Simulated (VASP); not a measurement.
# GaGe3 (Pm-3m) in VASP: a series of runs

GaGe3 is run at these levels: PBEsol; tasks: single point.

Program: VASP 6.6.1. These are calculated values, not measurements. Logs are shortened: lines on timing, memory, paths and dates and some standing lists are left out, and cuts for length are marked.

### 1 The cell of the first run

Symmetry: Pm-3m, No. 221, cubic system. Conventional cell: a = 4.243 Å, b = 4.243 Å, c = 4.243 Å, α = 90.00°, β = 90.00°, γ = 90.00°. Within 4.0 Å of Ga (site symmetry m-3m) lie 12 Ge at 3.00 Å. Within 4.0 Å of Ge (site symmetry 4/mmm) lie 4 Ga at 3.00 Å and 8 Ge at 3.00 Å.

### 2 Single point, PBEsol (strained)

File INCAR:

```
PREC = Accurate
ENCUT = 520
EDIFF = 1E-7
ISMEAR = 0
SIGMA = 0.1
LREAL = F
LASPH = T
NELM = 60
ALGO = Normal
ISIF = 2
LWAVE = F
LCHARG = F
GGA = PS
NBANDS = 36
```

File KPOINTS:

```
Automatic mesh
0
Gamma
  10 10 10
```

File POSCAR:

```
GaGe3
1.0
    4.2428263782      0.0000000000      0.0000000000
    0.0000000000      4.2428263782      0.0000000000
    0.0000000000      0.0000000000      4.2428263782
Ga Ge
1 3
Direct
    0.0000000000      0.0000000000      0.0000000000
    0.0000000000      0.5000000000      0.5000000000
    0.5000000000      0.0000000000      0.5000000000
    0.5000000000      0.5000000000      0.0000000000
```

Potentials or basis: VASP PAW PBE potentials, release 64 (Ga_d, Ge_d).

Command:

```bash
$ cat potpaw_PBE.64/Ga_d/POTCAR potpaw_PBE.64/Ge_d/POTCAR > POTCAR
$ mpirun -np 1 vasp_std > vasp.out
```

OUTCAR:

```text
PREC = Accurate
   ENCUT = 520
   EDIFF = 1E-7
   ISMEAR = 0
   LREAL = F
   LASPH = T
   NELM = 60
   ISIF = 2
   GGA = PS

 ion  position               nearest neighbor table
   1  0.000  0.000  0.000-
   2  0.000  0.500  0.500-
   3  0.500  0.000  0.500-
   4  0.500  0.500  0.000-

  LATTYP: Found a simple cubic cell.
 ALAT       =     4.2428263782

  Lattice vectors:

 A1 = (   4.2428263782,   0.0000000000,   0.0000000000)
 A2 = (   0.0000000000,   4.2428263782,   0.0000000000)
 A3 = (   0.0000000000,   0.0000000000,   4.2428263782)

Analysis of symmetry for initial positions (statically):
=====================================================================
 Subroutine PRICEL returns:
 Original cell was already a primitive cell.

 Routine SETGRP: Setting up the symmetry group for a
 simple cubic supercell.

 Subroutine GETGRP returns: Found 48 space group operations
 (whereof 48 operations were pure point group operations)
 out of a pool of 48 trial point group operations.

The static configuration has the point symmetry O_h .

Analysis of symmetry for dynamics (positions and initial velocities):
=====================================================================
 Subroutine PRICEL returns:
 Original cell was already a primitive cell.

 Routine SETGRP: Setting up the symmetry group for a
 simple cubic supercell.

 Subroutine GETGRP returns: Found 48 space group operations
 (whereof 48 operations were pure point group operations)
 out of a pool of 48 trial point group operations.

The dynamic configuration has the point symmetry O_h .

 Subroutine INISYM returns: Found 48 space group operations
 (whereof 48 operations are pure point group operations),
 and found     1 'primitive' translations

----------------------------------------------------------------------------------------

                                     Primitive cell

  volume of cell :      76.3776

  direct lattice vectors                    reciprocal lattice vectors
     4.242826378  0.000000000  0.000000000     0.235691945  0.000000000  0.000000000
     0.000000000  4.242826378  0.000000000     0.000000000  0.235691945  0.000000000
     0.000000000  0.000000000  4.242826378     0.000000000  0.000000000  0.235691945

  length of vectors
     4.242826378  4.242826378  4.242826378     0.235691945  0.235691945  0.235691945

  position of ions in fractional coordinates (direct lattice)
     0.000000000  0.000000000  0.000000000
     0.000000000  0.500000000  0.500000000
     0.500000000  0.000000000  0.500000000
     0.500000000  0.500000000  0.000000000

  ion indices of the primitive-cell ions
   primitive index   ion index
                 1           1
                 2           2
                 3           3
                 4           4

----------------------------------------------------------------------------------------

 KPOINTS: Automatic mesh

Automatic generation of k-mesh.
 Grid dimensions read from file:
 generate k-points for:   10   10   10

 Generating k-lattice:

  Cartesian coordinates                     Fractional coordinates (reciprocal lattice)
     0.023569194  0.000000000  0.000000000     0.100000000  0.000000000  0.000000000
     0.000000000  0.023569194  0.000000000     0.000000000  0.100000000  0.000000000
     0.000000000  0.000000000  0.023569194     0.000000000  0.000000000  0.100000000

  Length of vectors
     0.023569194  0.023569194  0.023569194

  Shift w.r.t. Gamma in fractional coordinates (k-lattice)
     0.000000000  0.000000000  0.000000000

 Subroutine IBZKPT returns following result:
 ===========================================

 Found     56 irreducible k-points:

 Following reciprocal coordinates:
            Coordinates               Weight
  0.000000  0.000000  0.000000      1.000000
  0.100000  0.000000  0.000000      6.000000
  0.200000  0.000000  0.000000      6.000000
  0.300000  0.000000  0.000000      6.000000
  0.400000  0.000000  0.000000      6.000000
  0.500000  0.000000  0.000000      3.000000
[... 16 lines left out ...]
  0.200000  0.100000  0.100000     24.000000
  0.300000  0.100000  0.100000     24.000000
 [... further k-points ...]
   k-points           NKPTS =     56   k-points in BZ     NKDIM =     56   number of bands    NBANDS=     36
   number of dos      NEDOS =    301   number of ions     NIONS =      4
   total plane-waves  NPLWV =  32768
   dimension x,y,z NGX =    32 NGY =   32 NGZ =   32
   dimension x,y,z NGXF=    64 NGYF=   64 NGZF=   64
   ions per type =               1   3
   NGX,Y,Z   is equivalent  to a cutoff of  12.54, 12.54, 12.54 a.u.
   NGXF,Y,Z  is equivalent  to a cutoff of  25.08, 25.08, 25.08 a.u.
 SYSTEM =  unknown system
   PREC   = accura    normal or accurate (medium, high low for compatibility)
   ISTART =      0    job   : 0-new  1-cont  2-samecut
   ICHARG =      2    charge: 1-file 2-atom 10-const
   ISPIN  =      1    spin polarized calculation?
   LNONCOLLINEAR =      F non collinear calculations
   LSORBIT =      F    spin-orbit coupling
   LASPH  =      T    aspherical Exc in radial PAW
   ENCUT  =  520.0 eV  38.22 Ry    6.18 a.u.   7.89  7.89  7.89*2*pi/ulx,y,z
   NELM   =     60;   NELMIN=  2; NELMDL= -5     # of ELM steps
   EDIFF  = 0.1E-06   stopping-criterion for ELM
   LREAL  =      F    real-space projection
   EDIFFG = 0.1E-05   stopping-criterion for IOM
   NSW    =      0    number of steps for IOM
   IBRION =     -1    ionic relax: 0-MD 1-quasi-New 2-CG
   NFREE  =      0    steps in history (QN), initial steepest desc. (CG)
   ISIF   =      2    stress and relaxation
   ISYM   =      2    0-nonsym 1-usesym 2-fastsym
   POTIM  = 0.5000    time-step for ionic-motion
   TEBEG  =    0.0;   TEEND  =   0.0 temperature during run
   PSTRESS=    0.0 pullay stress
   NELECT =      55.0000    total number of electrons
   NUPDOWN=      -1.0000    fix difference up-down
   EMIN   =  10.00;   EMAX   =-10.00  energy-range for DOS
   EFERMI =   0.00;   METHOD = LEGACY
   ISMEAR =     0;   SIGMA  =   0.10  broadening in eV -4-tet -1-fermi 0-gaus
   EFERMI_NEDOS =   21; number of points for ismear=-14 and -15
   IALGO  =     38    algorithm
   IMIX   =      4    mixing-type and parameters
     AMIX     =   0.40;   BMIX     =  1.00
     AMIX_MAG =   1.60;   BMIX_MAG =  1.00
  volume/ion in A,a.u.               =      19.09       128.86
  Fermi-wavevector in a.u.,A,eV,Ry     =   1.467373  2.772933 29.295833  2.153183
  Thomas-Fermi vector in A             =   2.582998
   LORBIT       =      0    0 simple, 1 ext, 2 COOP (PROOUT), +10 PAW based schemes
   GGA     = PS    functional components
   LHFCALC =     F    Hartree Fock is set to
   AEXX    =    0.0000 exact exchange contribution
   IVDW    =     0    specifies the selected vdW correction
   LEPSILON=     F    determine dielectric tensor
   LRPA    =     F    only Hartree local field effects (RPA)
 non-spin polarized calculation
 Gauss-broadening in eV      SIGMA  =   0.10
  energy-cutoff  :      520.00
  volume of cell :       76.38
 maximum number of plane-waves:      2103
 NGX is ok and might be reduce to    32
   NGX = 15   NGY = 15   NGZ = 15

 number of electron      54.9999984 magnetization

 Free energy of the ion-electron system (eV)
  ---------------------------------------------------
  ext. energy  EPLUGINS =         0.00000000
  ---------------------------------------------------
  free energy    TOTEN  =       -17.30953391 eV

  energy without entropy =      -17.30073964  energy(sigma->0) =      -17.30513677

 E-fermi :   6.2918     XC(G=0): -11.3057

 val. band max:        6.2858483867   @ k =   0.5000   0.5000   0.0000
 cond. band min:       6.3139555143   @ k =   0.5000   0.2000   0.2000
 fundamental gap:      0.0281071276
 Fermi energy:         6.2917858825

 k-point     1 :       0.0000    0.0000    0.0000
  band No.  band energies     occupation
      1     -18.4614      2.00000
      2     -18.4614      2.00000
      3     -18.4614      2.00000
      4     -18.4491      2.00000
      5     -18.4177      2.00000
      6     -18.4177      2.00000
[... 28 lines left out ...]
     35      12.9609      0.00000
     36      13.3069      0.00000

 k-point     2 :       0.1000    0.0000    0.0000
  band No.  band energies     occupation
      1     -18.4608      2.00000
      2     -18.4582      2.00000
      3     -18.4582      2.00000
      4     -18.4470      2.00000
      5     -18.4174      2.00000
      6     -18.4159      2.00000
[... 28 lines left out ...]
     35      13.3812      0.00000
     36      13.5681      0.00000

 k-point     3 :       0.2000    0.0000    0.0000
  band No.  band energies     occupation
      1     -18.4594      2.00000
      2     -18.4491      2.00000
      3     -18.4491      2.00000
      4     -18.4411      2.00000
      5     -18.4167      2.00000
      6     -18.4107      2.00000
[... 28 lines left out ...]
     35      13.6040      0.00000
     36      14.5740      0.00000

 k-point     4 :       0.3000    0.0000    0.0000
  band No.  band energies     occupation
      1     -18.4577      2.00000
      2     -18.4349      2.00000
      3     -18.4349      2.00000
      4     -18.4326      2.00000
      5     -18.4155      2.00000
      6     -18.4030      2.00000
[... 28 lines left out ...]
     35      13.5538      0.00000
     36      13.6400      0.00000

 k-point     5 :       0.4000    0.0000    0.0000
  band No.  band energies     occupation
      1     -18.4562      2.00000
      2     -18.4243      2.00000
      3     -18.4176      2.00000
      4     -18.4176      2.00000
      5     -18.4136      2.00000
      6     -18.3948      2.00000
[... 655 lines left out ...]
 k-point    22 :       0.1000    0.1000    0.1000
  band No.  band energies     occupation
      1     -18.4569      2.00000
      2     -18.4541      2.00000
      3     -18.4541      2.00000
      4     -18.4425      2.00000
      5     -18.4144      2.00000
      6     -18.4144      2.00000
[... 28 lines left out ...]
     35      13.3515      0.00000
     36      13.5554      0.00000

 k-point    23 :       0.2000    0.1000    0.1000
  band No.  band energies     occupation
      1     -18.4546      2.00000
      2     -18.4477      2.00000
      3     -18.4463      2.00000
      4     -18.4360      2.00000
      5     -18.4136      2.00000
      6     -18.4088      2.00000
[... 28 lines left out ...]
     35      13.6787      0.00000
     36      14.1407      0.00000

 k-point    24 :       0.3000    0.1000    0.1000
  band No.  band energies     occupation
      1     -18.4525      2.00000
      2     -18.4371      2.00000
      3     -18.4342      2.00000
      4     -18.4260      2.00000
      5     -18.4124      2.00000
      6     -18.4007      2.00000
[... 28 lines left out ...]
     35      13.6824      0.00000
     36      14.1101      0.00000

 [... further k-points ...]

------------------------ aborting loop because EDIFF is reached ----------------------------------------

  FORCE on cell =-STRESS in cart. coord.  units (eV):
  Direction    XX          YY          ZZ          XY          YZ          ZX
  --------------------------------------------------------------------------------------
  -------------------------------------------------------------------------------------
  Total       -1.1807121     -1.1807121     -1.1807121      0.0000000      0.0000000     -0.0000000
  in kB      -24.7678798    -24.7678798    -24.7678798      0.0000000      0.0000000     -0.0000000
  external PRESSURE =     -24.7678798 kB  Pullay stress =       0.0000000 kB

 VOLUME and BASIS-vectors are now :
 -----------------------------------------------------------------------------
  energy-cutoff  :      520.00
  volume of cell :       76.38
      direct lattice vectors                 reciprocal lattice vectors
     4.242826378  0.000000000  0.000000000     0.235691945  0.000000000  0.000000000
     0.000000000  4.242826378  0.000000000     0.000000000  0.235691945  0.000000000
     0.000000000  0.000000000  4.242826378     0.000000000  0.000000000  0.235691945

 POSITION                                       TOTAL-FORCE (eV/Angst)
 -----------------------------------------------------------------------------------
      0.00000      0.00000      0.00000         0.000000      0.000000      0.000000
      0.00000      2.12141      2.12141         0.000000      0.000000      0.000000
      2.12141      0.00000      2.12141         0.000000      0.000000      0.000000
      2.12141      2.12141      0.00000         0.000000      0.000000      0.000000
 -----------------------------------------------------------------------------------
    total drift:                                0.000000     -0.000000     -0.000000

  FREE ENERGIE OF THE ION-ELECTRON SYSTEM (eV)
  ---------------------------------------------------
  free  energy   TOTEN  =       -17.3095339084 eV

  energy  without entropy=      -17.3007396371  energy(sigma->0) =      -17.30513677
```

Run time: 85 s. Hardware: 1 thread of Intel Xeon Platinum 8259CL at 2.50GHz (Skylake/Cascade Lake), shared host; peak memory 0.26 GiB.

Results:

```yaml
Free_energy: -17.3095 eV
Pressure: -2.5 GPa
Band_gap_on_the_k_mesh: zero (an odd number of electrons rules out a gap without spin polarisation)
```

Levels at points of the mesh, in eV from the Fermi level:
| k point | band 26 | band 27 | band 28 | band 29 | band 30 | band 31 |
| --- | --- | --- | --- | --- | --- | --- |
| (0.00, 0.00, 0.00) | -3.93 | -3.38 | 2.60 | 2.60 | 2.60 | 3.54 |
| (0.50, 0.00, 0.00) | -2.02 | -1.44 | -1.44 | -0.13 | 0.13 | 4.51 |
| (0.50, 0.50, 0.00) | -0.21 | -0.21 | -0.01 | 0.18 | 0.18 | 0.66 |
| (0.50, 0.50, 0.50) | -5.08 | -5.08 | -5.08 | 6.75 | 6.75 | 6.80 |

Caveat: the cell differs from its parent crystal (strained); the PAW data sets were made with another functional, which shifts forces and pressure a little.

### 3 Single point, PBEsol (strained)

File INCAR:

```
PREC = Accurate ; ENCUT = 520
EDIFF = 1E-7 ; ISMEAR = 0
SIGMA = 0.1 ; LREAL = F
LASPH = T ; NELM = 100
ALGO = Normal ; ISIF = 2
LWAVE = F ; LCHARG = T
GGA = PS ; LELF = T
LVHAR = T ; NBANDS = 36
```

KPOINTS is that of step 2.

File POSCAR:

```
GaGe3
1.0
    4.3271121584      0.0000000000      0.0000000000
    0.0000000000      4.3271121584      0.0000000000
    0.0000000000      0.0000000000      4.3271121584
Ga Ge
1 3
Direct
    0.0000000000      0.0000000000      0.0000000000
    0.0000000000      0.5000000000      0.5000000000
    0.5000000000      0.0000000000      0.5000000000
    0.5000000000      0.5000000000      0.0000000000
```

Potentials or basis: VASP PAW PBE potentials, release 64 (Ga_d, Ge_d).

Command:

```bash
$ cat potpaw_PBE.64/Ga_d/POTCAR potpaw_PBE.64/Ge_d/POTCAR > POTCAR
$ mpirun -np 1 vasp_std > vasp.out
```

Run time: 96 s. Hardware: 1 thread of Intel Xeon Platinum 8259CL at 2.50GHz (Skylake/Cascade Lake), shared host; peak memory 0.27 GiB.

Results (log left out):

```yaml
Free_energy: -17.1924 eV
Pressure: -5.6 GPa
Band_gap_on_the_k_mesh: zero (an odd number of electrons rules out a gap without spin polarisation)
```

Levels at points of the mesh, in eV from the Fermi level:
```tsv
k point	band 26	band 27	band 28	band 29	band 30	band 31
(0.00, 0.00, 0.00)	-3.64	-3.38	2.52	2.52	2.52	3.44
(0.50, 0.00, 0.00)	-1.83	-1.26	-1.26	0.00	0.27	4.13
(0.50, 0.50, 0.00)	-0.24	-0.24	0.10	0.25	0.25	0.56
(0.50, 0.50, 0.50)	-4.72	-4.72	-4.72	6.38	6.38	6.42
```

Caveat: the cell differs from its parent crystal (strained); the cell stands under tension; the PAW data sets were made with another functional, which shifts forces and pressure a little.

The gap in the log of VASP goes by the Fermi energy; the results here count the filled bands.